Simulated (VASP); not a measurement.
# KHfO3 (Pm-3m) in VASP: single point with PBEsol

Aim: the single point of KHfO3 with PBEsol.

Everything below comes from runs of VASP 6.6.1. Logs are shortened: lines on timing, memory, paths and dates and some standing lists are left out, and cuts for length are marked.

## 1. The cell of the first run

It takes space group Pm-3m (No. 221, cubic). Conventional cell: a = 4.178 Å, b = 4.178 Å, c = 4.178 Å, α = 90.00°, β = 90.00°, γ = 90.00°. Within 3.9 Å of K (site symmetry m-3m) lie 12 O at 2.95 Å and 8 Hf at 3.62 Å. Within 2.8 Å of Hf (site symmetry m-3m) lie 6 O at 2.09 Å. O (site symmetry 4/mmm) has 2 Hf at 2.09 Å within 2.8 Å.

## 2. Single point, PBEsol

INCAR

```
SYSTEM = KHfO3
ALGO     = Normal         ! electronic algorithm
EDIFF    = 1E-6           ! SCF threshold, eV
ENCUT    = 520            ! plane-wave cutoff, eV
GGA      = PS             ! functional
ISIF     = 2              ! what is computed and relaxed
ISMEAR   = 1              ! smearing method
LASPH    = .TRUE.         ! aspherical terms in the spheres
LCHARG   = .FALSE.        ! write CHGCAR
LREAL    = .FALSE.        ! projectors in reciprocal space
LWAVE    = .FALSE.        ! write WAVECAR
NBANDS   = 26             ! bands
NELM     = 60             ! most SCF steps
PREC     = Accurate       ! precision mode
SIGMA    = 0.15           ! smearing width, eV
```

KPOINTS

```
k-points
0
G
  6 6 6
  0 0 0
```

POSCAR

```
KHfO3
1.0
    4.1779540000      0.0000000000      0.0000000000
    0.0000000000      4.1779540000      0.0000000000
    0.0000000000      0.0000000000      4.1779540000
K Hf O
1 1 3
Direct
    0.5000000000      0.5000000000      0.5000000000
    0.0000000000      0.0000000000      0.0000000000
    0.5000000000      0.0000000000      0.0000000000
    0.0000000000      0.5000000000      0.0000000000
    0.0000000000      0.0000000000      0.5000000000
```

Potentials or basis: VASP PAW PBE potentials, release 64 (K_sv, Hf_pv, O).

On the command line:

```sh
cat potpaw_PBE.64/K_sv/POTCAR potpaw_PBE.64/Hf_pv/POTCAR potpaw_PBE.64/O/POTCAR > POTCAR
mpirun -np 1 vasp_std > vasp.out
```

OUTCAR:

```text
SYSTEM = KHfO3
   EDIFF = 1E-6
   ENCUT = 520
   GGA = PS
   ISIF = 2
   ISMEAR = 1
   LASPH = .TRUE.
   LREAL = .FALSE.
   NELM = 60
   PREC = Accurate

 ion  position               nearest neighbor table
   1  0.500  0.500  0.500-   2 3.62   2 3.62   2 3.62   2 3.62   2 3.62   2 3.62   2 3.62   2 3.62

   2  0.000  0.000  0.000-   3 2.09   4 2.09   5 2.09   5 2.09   4 2.09   3 2.09   1 3.62   1 3.62
                             1 3.62   1 3.62   1 3.62   1 3.62   1 3.62   1 3.62
   3  0.500  0.000  0.000-   2 2.09   2 2.09
   4  0.000  0.500  0.000-   2 2.09   2 2.09
   5  0.000  0.000  0.500-   2 2.09   2 2.09

  LATTYP: Found a simple cubic cell.
 ALAT       =     4.1779540000

  Lattice vectors:

 A1 = (   4.1779540000,   0.0000000000,   0.0000000000)
 A2 = (   0.0000000000,   4.1779540000,   0.0000000000)
 A3 = (   0.0000000000,   0.0000000000,   4.1779540000)

Analysis of symmetry for initial positions (statically):
=====================================================================
 Subroutine PRICEL returns:
 Original cell was already a primitive cell.

 Routine SETGRP: Setting up the symmetry group for a
 simple cubic supercell.

 Subroutine GETGRP returns: Found 48 space group operations
 (whereof 48 operations were pure point group operations)
 out of a pool of 48 trial point group operations.

The static configuration has the point symmetry O_h .

Analysis of symmetry for dynamics (positions and initial velocities):
=====================================================================
 Subroutine PRICEL returns:
 Original cell was already a primitive cell.

 Routine SETGRP: Setting up the symmetry group for a
 simple cubic supercell.

 Subroutine GETGRP returns: Found 48 space group operations
 (whereof 48 operations were pure point group operations)
 out of a pool of 48 trial point group operations.

The dynamic configuration has the point symmetry O_h .

 Subroutine INISYM returns: Found 48 space group operations
 (whereof 48 operations are pure point group operations),
 and found     1 'primitive' translations

----------------------------------------------------------------------------------------

                                     Primitive cell

  volume of cell :      72.9274

  direct lattice vectors                    reciprocal lattice vectors
     4.177954000  0.000000000  0.000000000     0.239351606  0.000000000  0.000000000
     0.000000000  4.177954000  0.000000000     0.000000000  0.239351606  0.000000000
     0.000000000  0.000000000  4.177954000     0.000000000  0.000000000  0.239351606

  length of vectors
     4.177954000  4.177954000  4.177954000     0.239351606  0.239351606  0.239351606

  position of ions in fractional coordinates (direct lattice)
     0.500000000  0.500000000  0.500000000
     0.000000000  0.000000000  0.000000000
     0.500000000  0.000000000  0.000000000
     0.000000000  0.500000000  0.000000000
     0.000000000  0.000000000  0.500000000

  ion indices of the primitive-cell ions
   primitive index   ion index
                 1           1
                 2           2
                 3           3
                 4           4
                 5           5

----------------------------------------------------------------------------------------

 KPOINTS: k-points

Automatic generation of k-mesh.
 Grid dimensions read from file:
 generate k-points for:    6    6    6

 Generating k-lattice:

  Cartesian coordinates                     Fractional coordinates (reciprocal lattice)
     0.039891934  0.000000000  0.000000000     0.166666667  0.000000000  0.000000000
     0.000000000  0.039891934  0.000000000     0.000000000  0.166666667  0.000000000
     0.000000000  0.000000000  0.039891934     0.000000000  0.000000000  0.166666667

  Length of vectors
     0.039891934  0.039891934  0.039891934

  Shift w.r.t. Gamma in fractional coordinates (k-lattice)
     0.000000000  0.000000000  0.000000000

 Subroutine IBZKPT returns following result:
 ===========================================

 Found     20 irreducible k-points:

 Following reciprocal coordinates:
            Coordinates               Weight
  0.000000  0.000000  0.000000      1.000000
  0.166667  0.000000  0.000000      6.000000
  0.333333  0.000000  0.000000      6.000000
  0.500000  0.000000  0.000000      3.000000
  0.166667  0.166667  0.000000     12.000000
  0.333333  0.166667  0.000000     24.000000
[... 12 lines left out ...]
  0.500000  0.500000  0.333333      6.000000
  0.500000  0.500000  0.500000      1.000000
   k-points           NKPTS =     20   k-points in BZ     NKDIM =     20   number of bands    NBANDS=     26
   number of dos      NEDOS =    301   number of ions     NIONS =      5
   total plane-waves  NPLWV =  32768
   dimension x,y,z NGX =    32 NGY =   32 NGZ =   32
   dimension x,y,z NGXF=    64 NGYF=   64 NGZF=   64
   ions per type =               1   1   3
   NGX,Y,Z   is equivalent  to a cutoff of  12.73, 12.73, 12.73 a.u.
   NGXF,Y,Z  is equivalent  to a cutoff of  25.47, 25.47, 25.47 a.u.
 SYSTEM =  KHfO3
   PREC   = accura    normal or accurate (medium, high low for compatibility)
   ISTART =      0    job   : 0-new  1-cont  2-samecut
   ICHARG =      2    charge: 1-file 2-atom 10-const
   ISPIN  =      1    spin polarized calculation?
   LNONCOLLINEAR =      F non collinear calculations
   LSORBIT =      F    spin-orbit coupling
   LASPH  =      T    aspherical Exc in radial PAW
   ENCUT  =  520.0 eV  38.22 Ry    6.18 a.u.   7.77  7.77  7.77*2*pi/ulx,y,z
   NELM   =     60;   NELMIN=  2; NELMDL= -5     # of ELM steps
   EDIFF  = 0.1E-05   stopping-criterion for ELM
   LREAL  =      F    real-space projection
   EDIFFG = 0.1E-04   stopping-criterion for IOM
   NSW    =      0    number of steps for IOM
   IBRION =     -1    ionic relax: 0-MD 1-quasi-New 2-CG
   NFREE  =      0    steps in history (QN), initial steepest desc. (CG)
   ISIF   =      2    stress and relaxation
   ISYM   =      2    0-nonsym 1-usesym 2-fastsym
   POTIM  = 0.5000    time-step for ionic-motion
   TEBEG  =    0.0;   TEEND  =   0.0 temperature during run
   PSTRESS=    0.0 pullay stress
   NELECT =      37.0000    total number of electrons
   NUPDOWN=      -1.0000    fix difference up-down
   EMIN   =  10.00;   EMAX   =-10.00  energy-range for DOS
   EFERMI =   0.00;   METHOD = LEGACY
   ISMEAR =     1;   SIGMA  =   0.15  broadening in eV -4-tet -1-fermi 0-gaus
   EFERMI_NEDOS =   21; number of points for ismear=-14 and -15
   IALGO  =     38    algorithm
   IMIX   =      4    mixing-type and parameters
     AMIX     =   0.40;   BMIX     =  1.00
     AMIX_MAG =   1.60;   BMIX_MAG =  1.00
  volume/ion in A,a.u.               =      14.59        98.43
  Fermi-wavevector in a.u.,A,eV,Ry     =   1.305705  2.467425 23.196106  1.704866
  Thomas-Fermi vector in A             =   2.436556
   LORBIT       =      0    0 simple, 1 ext, 2 COOP (PROOUT), +10 PAW based schemes
   GGA     = PS    functional components
   LHFCALC =     F    Hartree Fock is set to
   AEXX    =    0.0000 exact exchange contribution
   IVDW    =     0    specifies the selected vdW correction
   LEPSILON=     F    determine dielectric tensor
   LRPA    =     F    only Hartree local field effects (RPA)
 non-spin polarized calculation
 Methfessel and Paxton  Order N= 1 SIGMA  =   0.15
  energy-cutoff  :      520.00
  volume of cell :       72.93
 maximum number of plane-waves:      1984
 NGX is ok and might be reduce to    32
   NGX = 15   NGY = 15   NGZ = 15

 number of electron      37.0000002 magnetization

 Free energy of the ion-electron system (eV)
  ---------------------------------------------------
  ext. energy  EPLUGINS =         0.00000000
  ---------------------------------------------------
  free energy    TOTEN  =       -40.03198499 eV

  energy without entropy =      -40.02345851  energy(sigma->0) =      -40.02914283

 E-fermi :   0.2651     XC(G=0): -10.3296

 val. band max:        0.2575471886   @ k =   0.3333   0.3333   0.1667
 cond. band min:       0.2939496245   @ k =   0.5000   0.3333   0.3333
 fundamental gap:      0.0364024359
 Fermi energy:         0.2651197547

 k-point     1 :       0.0000    0.0000    0.0000
  band No.  band energies     occupation
      1     -28.1830      2.00000
      2     -28.1830      2.00000
      3     -28.1830      2.00000
      4     -26.7163      2.00000
      5     -16.1763      2.00000
      6     -15.5770      2.00000
[... 18 lines left out ...]
     25       8.2226      0.00000
     26       9.2013      0.00000

 k-point     2 :       0.1667    0.0000    0.0000
  band No.  band energies     occupation
      1     -28.2159      2.00000
      2     -28.1821      2.00000
      3     -28.1821      2.00000
      4     -26.7116      2.00000
      5     -16.1108      2.00000
      6     -15.5733      2.00000
[... 18 lines left out ...]
     25       8.5567      0.00000
     26       9.2366      0.00000

 k-point     3 :       0.3333    0.0000    0.0000
  band No.  band energies     occupation
      1     -28.2803      2.00000
      2     -28.1802      2.00000
      3     -28.1802      2.00000
      4     -26.7027      2.00000
      5     -16.0594      2.00000
      6     -15.5657      2.00000
[... 18 lines left out ...]
     25       9.0603      0.00000
     26       9.4309      0.00000

 k-point     4 :       0.5000    0.0000    0.0000
  band No.  band energies     occupation
      1     -28.3117      2.00000
      2     -28.1793      2.00000
      3     -28.1793      2.00000
      4     -26.6983      2.00000
      5     -16.0552      2.00000
      6     -15.5617      2.00000
[... 18 lines left out ...]
     25       9.0043      0.00000
     26       9.6508      0.00000
[... 380 lines left out ...]
      1     -28.3016      2.00000
      2     -28.2702      2.00000
      3     -28.2696      2.00000
      4     -26.6906      2.00000
      5     -15.1808      2.00000
      6     -15.0376      2.00000
[... 18 lines left out ...]
     25       9.7293      0.00000
     26      11.2897      0.00000

 k-point    19 :       0.5000    0.5000    0.3333
  band No.  band energies     occupation
      1     -28.3002      2.00000
      2     -28.3002      2.00000
      3     -28.2689      2.00000
      4     -26.6889      2.00000
      5     -15.0971      2.00000
      6     -14.8600      2.00000
[... 18 lines left out ...]
     25       9.7345      0.00000
     26      10.8017      0.00000

 k-point    20 :       0.5000    0.5000    0.5000
  band No.  band energies     occupation
      1     -28.2991      2.00000
      2     -28.2991      2.00000
      3     -28.2991      2.00000
      4     -26.6868      2.00000
      5     -14.8463      2.00000
      6     -14.8463      2.00000
[... 18 lines left out ...]
     25       9.1828      0.00000
     26      10.5127      0.00000

------------------------ aborting loop because EDIFF is reached ----------------------------------------

  FORCE on cell =-STRESS in cart. coord.  units (eV):
  Direction    XX          YY          ZZ          XY          YZ          ZX
  --------------------------------------------------------------------------------------
  -------------------------------------------------------------------------------------
  Total       -2.2008594     -2.2008594     -2.2008594     -0.0000000     -0.0000000      0.0000000
  in kB      -48.3517184    -48.3517184    -48.3517184     -0.0000000     -0.0000000      0.0000000
  external PRESSURE =     -48.3517184 kB  Pullay stress =       0.0000000 kB

 VOLUME and BASIS-vectors are now :
 -----------------------------------------------------------------------------
  energy-cutoff  :      520.00
  volume of cell :       72.93
      direct lattice vectors                 reciprocal lattice vectors
     4.177954000  0.000000000  0.000000000     0.239351606  0.000000000  0.000000000
     0.000000000  4.177954000  0.000000000     0.000000000  0.239351606  0.000000000
     0.000000000  0.000000000  4.177954000     0.000000000  0.000000000  0.239351606

 POSITION                                       TOTAL-FORCE (eV/Angst)
 -----------------------------------------------------------------------------------
      2.08898      2.08898      2.08898         0.000000      0.000000      0.000000
      0.00000      0.00000      0.00000         0.000000      0.000000      0.000000
      2.08898      0.00000      0.00000         0.000000      0.000000      0.000000
      0.00000      2.08898      0.00000         0.000000      0.000000      0.000000
      0.00000      0.00000      2.08898         0.000000      0.000000      0.000000
 -----------------------------------------------------------------------------------
    total drift:                                0.000000      0.000000     -0.000000

  FREE ENERGIE OF THE ION-ELECTRON SYSTEM (eV)
  ---------------------------------------------------
  free  energy   TOTEN  =       -40.0319849898 eV

  energy  without entropy=      -40.0234585097  energy(sigma->0) =      -40.02914283
```

It took 26 s on 1 thread of Intel Xeon Platinum 8375C at 2.90GHz (Ice Lake), shared host; peak memory 0.19 GiB.

Results:

| Item | Value |
| --- | --- |
| Free energy | -40.0320 eV |
| Pressure | -4.8 GPa |

Caveat: the PAW data sets were made with another functional, which shifts forces and pressure a little; spin-orbit coupling is left out, which moves the levels of the heavy elements; an odd number of electrons without spin polarisation forces a metal; a magnetic or distorted state may lie lower.
